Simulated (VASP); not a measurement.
# LaGaO3 (Pm-3m) in VASP: a series of runs, part 2 of 2

VASP 6.6.1.

### Step 5. Single point, PBEsol

This run uses another cell than the first one, of 12.95 Å³/atom, 1.125 times its volume.

Contents of INCAR:

```
SYSTEM = LaGaO3
ALGO = Normal
EDIFF = 1E-6
ENCUT = 520
GGA = PS
ISIF = 2
ISMEAR = 0
LASPH = .True.
LCHARG = .False.
LREAL = .False.
LWAVE = .False.
NBANDS = 29
NELM = 60
PREC = Accurate
SIGMA = 0.01
```

Contents of KPOINTS:

```
k-points
0
Gamma
  5 5 5
  0 0 0
```

Contents of POSCAR:

```
LaGaO3
1.0
    4.0151493770      0.0000000000      0.0000000000
    0.0000000000      4.0151493770      0.0000000000
    0.0000000000      0.0000000000      4.0151493770
La Ga O
1 1 3
Direct
    0.5000000000      0.5000000000      0.5000000000
    0.0000000000      0.0000000000      0.0000000000
    0.0000000000      0.5000000000      0.0000000000
    0.0000000000      0.0000000000      0.5000000000
    0.5000000000      0.0000000000      0.0000000000
```

Potentials or basis: VASP PAW PBE potentials, release 64 (La, Ga_d, O).

The run is started by

```
$ cat potpaw_PBE.64/La/POTCAR potpaw_PBE.64/Ga_d/POTCAR potpaw_PBE.64/O/POTCAR > POTCAR
$ mpirun -np 1 vasp_std > vasp.out
```

OUTCAR:

```text
SYSTEM = LaGaO3
   EDIFF = 1E-6
   ENCUT = 520
   GGA = PS
   ISIF = 2
   ISMEAR = 0
   LASPH = .True.
   LREAL = .False.
   NELM = 60
   PREC = Accurate

 ion  position               nearest neighbor table
   1  0.500  0.500  0.500-
   2  0.000  0.000  0.000-   3 2.01   4 2.01   5 2.01   4 2.01   3 2.01   5 2.01
   3  0.000  0.500  0.000-   2 2.01   2 2.01
   4  0.000  0.000  0.500-   2 2.01   2 2.01
   5  0.500  0.000  0.000-   2 2.01   2 2.01

  LATTYP: Found a simple cubic cell.
 ALAT       =     4.0151493770

  Lattice vectors:

 A1 = (   4.0151493770,   0.0000000000,   0.0000000000)
 A2 = (   0.0000000000,   4.0151493770,   0.0000000000)
 A3 = (   0.0000000000,   0.0000000000,   4.0151493770)

Analysis of symmetry for initial positions (statically):
=====================================================================
 Subroutine PRICEL returns:
 Original cell was already a primitive cell.

[... 157 lines left out ...]
  free energy    TOTEN  =       -37.50905364 eV

  energy without entropy =      -37.50905364  energy(sigma->0) =      -37.50905364

 E-fermi :   5.8548     XC(G=0): -11.5789

 val. band max:        5.7658822630   @ k =   0.4000   0.4000   0.0000
 cond. band min:       8.3752594184   @ k =   0.0000   0.0000   0.0000
 fundamental gap:      2.6093771554
 Fermi energy:         5.8548091095

 k-point     1 :       0.0000    0.0000    0.0000
  band No.  band energies     occupation
      1     -25.2141      2.00000
      2     -11.6165      2.00000
      3     -10.3412      2.00000
      4     -10.3412      2.00000
      5      -8.7117      2.00000
      6      -8.7117      2.00000
[... 309 lines left out ...]
     28       9.9367      0.00000
     29      10.8331      0.00000

------------------------ aborting loop because EDIFF is reached ----------------------------------------

  FORCE on cell =-STRESS in cart. coord.  units (eV):
  Direction    XX          YY          ZZ          XY          YZ          ZX
  --------------------------------------------------------------------------------------
  -------------------------------------------------------------------------------------
  Total       -6.9017245     -6.9017245     -6.9017245     -0.0000000      0.0000000     -0.0000000
  in kB     -170.8295829   -170.8295829   -170.8295829     -0.0000000      0.0000000     -0.0000000
  external PRESSURE =    -170.8295829 kB  Pullay stress =       0.0000000 kB

 VOLUME and BASIS-vectors are now :
 -----------------------------------------------------------------------------
  energy-cutoff  :      520.00
  volume of cell :       64.73
      direct lattice vectors                 reciprocal lattice vectors
     4.015149377  0.000000000  0.000000000     0.249056736  0.000000000  0.000000000
     0.000000000  4.015149377  0.000000000     0.000000000  0.249056736  0.000000000
     0.000000000  0.000000000  4.015149377     0.000000000  0.000000000  0.249056736

 POSITION                                       TOTAL-FORCE (eV/Angst)
 -----------------------------------------------------------------------------------
      2.00757      2.00757      2.00757         0.000000      0.000000      0.000000
      0.00000      0.00000      0.00000         0.000000      0.000000      0.000000
      0.00000      2.00757      0.00000         0.000000      0.000000      0.000000
      0.00000      0.00000      2.00757         0.000000      0.000000      0.000000
      2.00757      0.00000      0.00000         0.000000      0.000000      0.000000
 -----------------------------------------------------------------------------------
    total drift:                                0.000000     -0.000000      0.000000

  FREE ENERGIE OF THE ION-ELECTRON SYSTEM (eV)
  ---------------------------------------------------
  free  energy   TOTEN  =       -37.5090536355 eV

  energy  without entropy=      -37.5090536355  energy(sigma->0) =      -37.50905364
```

It took 24 s on 1 thread of Intel Xeon Platinum 8488C (Sapphire Rapids), shared host; peak memory 0.18 GiB.

Results:

```
Free energy            : -37.5091 eV
Pressure               : -17.1 GPa
Band gap on the k mesh : 2.61 eV, indirect (least direct gap 2.80 eV)
```

Caveat: the PAW data sets were made with another functional, which shifts forces and pressure a little; spin-orbit coupling is left out, which moves the levels of the heavy elements. A k mesh can miss the band edges.

### Step 6. Single point, PBEsol

This run uses another cell than the first one, of 13.43 Å³/atom, 1.167 times its volume.

Contents of INCAR:

```
SYSTEM = LaGaO3
PREC = Accurate
ENCUT = 520
EDIFF = 1E-6
ISMEAR = 0
SIGMA = 0.01
LREAL = .FALSE.
LASPH = .TRUE.
NELM = 100
ALGO = Normal
ISIF = 2
LWAVE = .FALSE.
LCHARG = .FALSE.
GGA = PS
NBANDS = 29
```

Contents of KPOINTS:

```
Automatic mesh
0
G
  5 5 5
  0 0 0
```

Changes to POSCAR since step 5:

```diff
@@ -2,5 +2,5 @@
 1.0
-    4.0151493770      0.0000000000      0.0000000000
-    0.0000000000      4.0151493770      0.0000000000
-    0.0000000000      0.0000000000      4.0151493770
+    4.0641194396      0.0000000000      0.0000000000
+    0.0000000000      4.0641194396      0.0000000000
+    0.0000000000      0.0000000000      4.0641194396
 La Ga O
```

Potentials or basis: VASP PAW PBE potentials, release 64 (La, Ga_d, O).

The run is started by

```
$ cat potpaw_PBE.64/La/POTCAR potpaw_PBE.64/Ga_d/POTCAR potpaw_PBE.64/O/POTCAR > POTCAR
$ mpirun -np 1 vasp_std > vasp.out
```

It took 24 s on 1 thread of Intel Xeon Platinum 8488C (Sapphire Rapids), shared host; peak memory 0.19 GiB.

The run converged. Its results:

```
Free energy            : -37.2271 eV
Pressure               : -20.8 GPa
Band gap on the k mesh : 2.22 eV, indirect (least direct gap 2.42 eV)
```

Levels at points of the mesh, in eV from the valence-band top:
```
           k point  band 19  band 20  band 21  band 22  band 23  band 24
(0.00, 0.00, 0.00)    -0.20    -0.20    -0.20     2.22     3.18     3.18
```

Caveat: the PAW data sets were made with another functional, which shifts forces and pressure a little; spin-orbit coupling is left out, which moves the levels of the heavy elements. A k mesh can miss the band edges.

### Step 7. Summary

| cell | gap on the mesh (eV) | pressure (GPa) |
| --- | --- | --- |
| a = 3.861 Å, 5 atoms | 3.35 | 0.9 |
| a = 3.913 Å, 5 atoms | 3.32 | -6.5 |
| a = 3.965 Å, 5 atoms | 3.03 | -12.4 |
| a = 4.015 Å, 5 atoms | 2.61 | -17.1 |
| a = 4.064 Å, 5 atoms | 2.22 | -20.8 |

Alike in all rows: task single point; level PBEsol; potentials or basis VASP PAW PBE potentials, release 64 (La, Ga_d, O); no spin polarisation; k mesh 5 × 5 × 5; cutoff (eV) 520; smearing gaussian 0.01 eV.

Caveats: the PAW data sets were made with another functional, which shifts forces and pressure a little; spin-orbit coupling is left out, which moves the levels of the heavy elements.

Total energies depend on the potentials used, so only differences within one code and one set of settings carry meaning.
